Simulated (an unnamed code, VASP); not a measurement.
# ZrC: VASP beside the unnamed code

Aim: how closely do two programs agree when they are given the same cell, functional and k mesh? The cell is taken from a series of runs on this material, whose earlier steps may have relaxed, scaled, displaced or heated it; both programs get it as it stands.

Program: the unnamed code. Level of theory: plane waves, with VASP 6.6.1 beside it; PBEsol. Results are calculated unless marked as measured.

**1. The structure**

Symmetry: Fm-3m, No. 225, cubic system. The conventional cell has a = 4.669 Å, b = 4.669 Å, c = 4.669 Å, α = 90.00°, β = 90.00°, γ = 90.00°. Nearest to Zr lie 6 C at 2.33 Å. Nearest to C lie 6 Zr at 2.33 Å. Farther neighbours are not listed.

**2. VASP: zone-centre phonons, PBEsol**

Second derivatives magnify differences that forces hide, and they need a tight electronic threshold.

Lines of VASP's logs that name or quote its potential files are left out.

INCAR reads:

```
SYSTEM = ZrC
PREC = Accurate
ENCUT = 600
EDIFF = 1E-08
NELM = 120
ISMEAR = 1
SIGMA = 0.2
LREAL = .FALSE.
ALGO = Normal
GGA = PS
NBANDS = 14
LASPH = .TRUE.
LORBIT = 11
LWAVE = .FALSE.
LCHARG = .FALSE.
ISIF = 2
IBRION = 8
GGA_COMPAT = .FALSE.
KPAR = 2
```

POSCAR reads:

```
ZrC
1.0
    0.0000000000      2.3344244916      2.3344244916
    2.3344244916      0.0000000000      2.3344244916
    2.3344244916      2.3344244916      0.0000000000
Zr C
1 1
Direct
    0.5000000000      0.5000000000      0.5000000000
    0.0000000000      0.0000000000      0.0000000000
```

KPOINTS reads:

```
Automatic mesh
0
Gamma
16 16 16
0 0 0
```

PAW data sets: Zr_sv and C (PBE family, release 64).

Started as:

```sh
$ mpirun -np 2 vasp_std
```

Numbers of over 12 decimals in the logs are rounded to 6 here.

Output:

```text
[banner, memory and clock lines left out]
running    2 mpi-ranks, on    1 nodes
 distrk:  each k-point on    1 cores,    2 groups
 distr:  one band on    1 cores,    1 groups

 POSCAR found type information on POSCAR ZrC
 POSCAR found :  2 types and       2 ions
|                                                                             |
|               ----> ADVICE to this user running VASP <----                  |
|                                                                             |
|     You enforced a specific xc type in the INCAR file but a different       |
|     [... a line on the potential file left out ...]
|     I HOPE YOU KNOW WHAT YOU ARE DOING!                                     |
|                                                                             |

 LDA part: xc-table for (Slater+PW92), standard interpolation
 POSCAR, INCAR and KPOINTS ok, starting setup
 FFT: planning ... GRIDC
 FFT: planning ... GRID_SOFT
 FFT: planning ... GRID
 WAVECAR not read
 entering main loop
       N       E                     dE             d eps       ncg     rms          rms(c)
DAV:   1     0.113199992496E+03    0.11320E+03   -0.94830E+03  4068   0.129E+03
DAV:   2    -0.166840679488E+02   -0.12988E+03   -0.12185E+03  5038   0.320E+02
DAV:   3    -0.235980974194E+02   -0.69140E+01   -0.68528E+01  6828   0.645E+01
DAV:   4    -0.237787763874E+02   -0.18068E+00   -0.18061E+00  4798   0.679E+00
DAV:   5    -0.237811771671E+02   -0.24008E-02   -0.24007E-02  5710   0.711E-01    0.217E+01
DAV:   6    -0.207081279719E+02    0.30730E+01   -0.70617E+00  4924   0.234E+01    0.810E+00
DAV:   7    -0.205970570778E+02    0.11107E+00   -0.45213E-01  4628   0.573E+00    0.666E+00
DAV:   8    -0.205949586016E+02    0.20985E-02   -0.25392E-01  4870   0.400E+00    0.394E+00
DAV:   9    -0.205734926224E+02    0.21466E-01   -0.60232E-02  4582   0.174E+00    0.373E-01
DAV:  10    -0.205739180883E+02   -0.42547E-03   -0.20711E-03  5496   0.486E-01    0.460E-01
DAV:  11    -0.205736771456E+02    0.24094E-03   -0.81774E-04  4528   0.237E-01    0.490E-02
DAV:  12    -0.205736739117E+02    0.32339E-05   -0.16483E-05  5384   0.294E-02    0.107E-02
DAV:  13    -0.205736734353E+02    0.47640E-06   -0.12244E-06  5002   0.800E-03    0.445E-03
DAV:  14    -0.205736733723E+02    0.62981E-07   -0.73364E-08  4702   0.188E-03    0.540E-04
DAV:  15    -0.205736733921E+02   -0.19807E-07   -0.69580E-09  2918   0.733E-04    0.513E-04
DAV:  16    -0.205736733900E+02    0.21689E-08   -0.21168E-09  2444   0.382E-04
   1 F= -.20573673E+02 E0= -.20573599E+02  d E =-.221723E-03
 Linear response reoptimize wavefunctions to high precision
DAV:   1    -0.205736733893E+02    0.70986E-09   -0.42091E-10  2846   0.140E-04
DAV:   2    -0.205736733893E+02   -0.28194E-10   -0.15161E-10  2288   0.729E-05
 Linear response DOF=           2
 Linear response progress:
  Degree of freedom:   1/  2
       N       E                     dE             d eps       ncg     rms          rms(c)
RMM:   1    -0.695095753021E+00   -0.69510E+00    0.25953E+00 11483   0.145E+01
RMM:   2    -0.646514301888E+00    0.48581E-01   -0.15427E-01 15799   0.272E+00    0.196E-01
RMM:   3    -0.647931997648E+00   -0.14177E-02   -0.28509E-02 18715   0.869E-01    0.742E-02
RMM:   4    -0.649305050701E+00   -0.13731E-02   -0.52378E-03 22410   0.337E-01    0.328E-02
RMM:   5    -0.649811217397E+00   -0.50617E-03   -0.84913E-04 22677   0.132E-01    0.186E-02
RMM:   6    -0.649849567951E+00   -0.38351E-04   -0.18048E-04 22732   0.609E-02    0.157E-03
RMM:   7    -0.649819496678E+00    0.30071E-04   -0.45308E-05 23596   0.268E-02    0.165E-03
RMM:   8    -0.649815802663E+00    0.36940E-05   -0.21005E-05 24032   0.138E-02    0.106E-03
RMM:   9    -0.649820216436E+00   -0.44138E-05   -0.14509E-05 23325   0.799E-03    0.394E-04
RMM:  10    -0.649819682845E+00    0.53359E-06   -0.10212E-05 24176   0.488E-03    0.104E-04
RMM:  11    -0.649821486561E+00   -0.18037E-05   -0.70070E-06 24947   0.330E-03    0.153E-04
RMM:  12    -0.649822238767E+00   -0.75221E-06   -0.56054E-06 25041   0.242E-03    0.141E-04
RMM:  13    -0.649819905078E+00    0.23337E-05   -0.40446E-06 22813   0.193E-03    0.152E-04
RMM:  14    -0.649817880485E+00    0.20246E-05   -0.25676E-06 23126   0.158E-03    0.215E-04
[...]
RMM:  30    -0.649832595713E+00   -0.50032E-06    0.15597E-07 26659   0.140E-04    0.527E-07
RMM:  31    -0.649832630156E+00   -0.34444E-07    0.16888E-07 22241   0.108E-04    0.191E-06
RMM:  32    -0.649832625715E+00    0.44415E-08    0.20666E-07 17186   0.944E-05    0.401E-06
RMM:  33    -0.649832617681E+00    0.80336E-08    0.23531E-07 14320   0.840E-05    0.597E-06
RMM:  34    -0.649832642923E+00   -0.25242E-07   -0.54116E-08 12832   0.751E-05    0.774E-06
RMM:  35    -0.649832641372E+00    0.15513E-08   -0.12390E-07 12344   0.674E-05    0.927E-06
RMM:  36    -0.649832628123E+00    0.13248E-07   -0.14885E-09 11551   0.606E-05    0.106E-05
RMM:  37    -0.649832627024E+00    0.10998E-08    0.28828E-08 10251   0.546E-05    0.117E-05
 first order change of Fermi-energy  -0.17521E-04
 force on displaced ion       1 direction 1 :  -7.738   0.000   0.000
 Linear response progress:
  Degree of freedom:   2/  2
       N       E                     dE             d eps       ncg     rms          rms(c)
RMM:   1    -0.122447494292E+00   -0.12245E+00   -0.11133E-02 22505   0.165E+00
RMM:   2    -0.117105292921E+00    0.53422E-02   -0.31452E-03 18378   0.343E-01    0.125E-01
RMM:   3    -0.117647726624E+00   -0.54243E-03   -0.11503E-03 18237   0.160E-01    0.592E-02
RMM:   4    -0.118503356254E+00   -0.85563E-03   -0.42553E-04 18384   0.108E-01    0.164E-02
RMM:   5    -0.118575465807E+00   -0.72110E-04   -0.10722E-04 20999   0.408E-02    0.383E-03
RMM:   6    -0.118582312501E+00   -0.68467E-05   -0.15696E-05 22024   0.147E-02    0.183E-03
RMM:   7    -0.118576612718E+00    0.56998E-05   -0.31054E-06 22164   0.616E-03    0.426E-04
RMM:   8    -0.118579196583E+00   -0.25839E-05   -0.36641E-06 22983   0.249E-03    0.197E-04
RMM:   9    -0.118578900543E+00    0.29604E-06   -0.13780E-06 23233   0.112E-03    0.395E-05
RMM:  10    -0.118578843622E+00    0.56921E-07   -0.37799E-06 23301   0.514E-04    0.159E-05
RMM:  11    -0.118578908702E+00   -0.65080E-07   -0.71067E-07 23607   0.243E-04    0.553E-06
RMM:  12    -0.118578864823E+00    0.43879E-07   -0.71042E-07 23533   0.119E-04    0.290E-06
RMM:  13    -0.118578865804E+00   -0.98138E-09   -0.15257E-07 23417   0.600E-05    0.194E-06
RMM:  14    -0.118578865397E+00    0.40756E-09   -0.12347E-07 22146   0.325E-05    0.257E-06
RMM:  15    -0.118578871890E+00   -0.64938E-08   -0.28751E-08 21517   0.192E-05    0.369E-06
 first order change of Fermi-energy   0.41317E-03
 force on displaced ion       2 direction 1 :  -7.735   0.000   0.000
 Linear response finished
```

OUTCAR, selected parts (step 2):

```text
ion  position               nearest neighbor table
   1  0.500  0.500  0.500-   2 2.33   2 2.33   2 2.33   2 2.33   2 2.33   2 2.33
   2  0.000  0.000  0.000-   1 2.33   1 2.33   1 2.33   1 2.33   1 2.33   1 2.33

  LATTYP: Found a face centered cubic cell.
 ALAT       =     4.6688489832

 Subroutine GETGRP returns: Found 48 space group operations
 (whereof 48 operations were pure point group operations)

The static configuration has the point symmetry O_h .

 Found    145 irreducible k-points:

   k-points           NKPTS =    145   k-points in BZ     NKDIM =    145   number of bands    NBANDS=     14

   dimension x,y,z NGX =    28 NGY =   28 NGZ =   28
   dimension x,y,z NGXF=    56 NGYF=   56 NGZF=   56

   ENCUT  =  600.0 eV  44.10 Ry    6.64 a.u.   6.59  6.59  6.59*2*pi/ulx,y,z

   NELECT =      16.0000    total number of electrons

 k-points in reciprocal lattice and weights: Automatic mesh
   0.00000000  0.00000000  0.00000000       0.000
   0.06250000  0.00000000  0.00000000       0.002
   0.12500000  0.00000000  0.00000000       0.002
   0.18750000  0.00000000  0.00000000       0.002
   0.25000000  0.00000000  0.00000000       0.002
   0.31250000  0.00000000  0.00000000       0.002
   0.37500000  0.00000000  0.00000000       0.002
   0.43750000  0.00000000  0.00000000       0.002
   0.50000000  0.00000000  0.00000000       0.001
[...]
-0.31250000  0.50000000  0.18750000       0.003
  -0.25000000  0.50000000  0.25000000       0.001

 average (electrostatic) potential at core
       1 -72.7065       2 -44.0220

  Total        0.0485193      0.0485193      0.0485193      0.0000000     -0.0000000     -0.0000000
  in kB        3.0553144      3.0553144      3.0553144      0.0000000     -0.0000000     -0.0000000
  external PRESSURE =       3.0553144 kB  Pullay stress =       0.0000000 kB

  energy-cutoff  :      600.00
  volume of cell :       25.44
      direct lattice vectors                 reciprocal lattice vectors
     0.000000000  2.334424492  2.334424492    -0.214185553  0.214185553  0.214185553
     2.334424492  0.000000000  2.334424492     0.214185553 -0.214185553  0.214185553
     2.334424492  2.334424492  0.000000000     0.214185553  0.214185553 -0.214185553

 POSITION                                       TOTAL-FORCE (eV/Angst)
 -----------------------------------------------------------------------------------
      2.33442      2.33442      2.33442         0.000000     -0.000000      0.000000
      0.00000      0.00000      0.00000        -0.000000      0.000000     -0.000000
 -----------------------------------------------------------------------------------
    total drift:                                0.000000      0.000000      0.000000

 Eigenvectors and eigenvalues of the dynamical matrix
 ----------------------------------------------------

   1 f  =   13.346625 THz    83.859317 2PiTHz  445.195482 cm-1    55.197180 meV
             X         Y         Z           dx          dy          dz
      2.334424  2.334424  2.334424     0.000000    0.341155    0.000000
      0.000000  0.000000  0.000000     0.000000   -0.940007    0.000000

   2 f  =   13.346625 THz    83.859317 2PiTHz  445.195482 cm-1    55.197180 meV
             X         Y         Z           dx          dy          dz
      2.334424  2.334424  2.334424    -0.341155    0.000000    0.000000
      0.000000  0.000000  0.000000     0.940007    0.000000    0.000000

   3 f  =   13.346625 THz    83.859317 2PiTHz  445.195482 cm-1    55.197180 meV
             X         Y         Z           dx          dy          dz
      2.334424  2.334424  2.334424     0.000000    0.000000   -0.341155
      0.000000  0.000000  0.000000     0.000000    0.000000    0.940007

   4 f/i=    0.000846 THz     0.005313 2PiTHz    0.028207 cm-1     0.003497 meV
             X         Y         Z           dx          dy          dz
      2.334424  2.334424  2.334424     0.000000   -0.940007    0.000000
      0.000000  0.000000  0.000000     0.000000   -0.341155    0.000000

   5 f/i=    0.000846 THz     0.005313 2PiTHz    0.028207 cm-1     0.003497 meV
             X         Y         Z           dx          dy          dz
      2.334424  2.334424  2.334424     0.940007    0.000000    0.000000
      0.000000  0.000000  0.000000     0.341155    0.000000    0.000000

   6 f/i=    0.000846 THz     0.005313 2PiTHz    0.028207 cm-1     0.003497 meV
             X         Y         Z           dx          dy          dz
      2.334424  2.334424  2.334424     0.000000    0.000000    0.940007
      0.000000  0.000000  0.000000     0.000000    0.000000    0.341155

 ELASTIC MODULI CONTR FROM IONIC RELAXATION (kBar)
 Direction    XX          YY          ZZ          XY          YZ          ZX
 --------------------------------------------------------------------------------
 XX           0.0000      0.0000      0.0000      0.0000      0.0000      0.0000
 YY           0.0000      0.0000      0.0000      0.0000      0.0000      0.0000
 ZZ           0.0000      0.0000      0.0000      0.0000      0.0000      0.0000
 XY           0.0000      0.0000      0.0000      0.0000      0.0000      0.0000
 YZ           0.0000      0.0000      0.0000      0.0000      0.0000      0.0000
 ZX           0.0000      0.0000      0.0000      0.0000      0.0000      0.0000
 --------------------------------------------------------------------------------
```

(Part 1 of 2 ends here.)

[Lines on the potential files, build, host, timing and source positions are cut from VASP's logs without a mark.]

[Logs are printed without paths, hosts, clocks, repeated set-up lines and the standing remarks that a program may print on its own settings, such as how far it seeks lower states.]

[Hosts, paths, dates, database ids (printed as entryN), source tags and the programs' standing remarks are cut or masked in the printed files.]

[VASP runs that did not converge can be left out without a line of their own.]
